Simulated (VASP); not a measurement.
The cell holds one Si (diamond) (100) slab, with vacuum along c, ions free to move until forces fall under 0.03 eV/Å, no reconstruction beyond this cell, dipole correction on.

Data:

```
Si
1.0
    3.84651     0.00000     0.00000
    0.00000     3.84651     0.00000
    0.00000     0.00000    25.90382
Si
8
Direct
  0.25000   0.50000   0.31688
  0.25000   0.00000   0.36872
  0.75000   0.00000   0.42135
  0.75000   0.50000   0.47359
  0.25000   0.50000   0.52641
  0.25000   0.00000   0.57865
  0.75000   0.00000   0.63128
  0.75000   0.50000   0.68312
```

Calculation: r2SCAN meta-GGA, VASP's PBE PAW potentials (set 64) (plane waves; VASP). Run with 400 eV cut-off, 7×7×1 Γ-centred mesh, first-order Methfessel-Paxton smearing of 0.10 eV, potentials Si.

Slab and bulk use different k-meshes, so the surface energy is good to a few per cent at best.

| Quantity | Value |
|---|---|
| surface energy | 2.42 J/m^2 |
| work function | 5.63 eV |
| band gap (on the k-mesh) | none (metal, semimetal or under 0.01 eV) |

Measured: work function 4.91 eV (the computed value is 0.72 eV higher, but real Si(100) reconstructs into rows of dimers, which this 1×1 cell can't form, so the difference isn't a test of the functional alone; the missing gap also belongs to the undimerised surface), as given by Richard Tran et al., Surface Science (2019), arXiv:1902.07811.

The cell is a thin slab with vacuum, built from Si (diamond): (100) face.
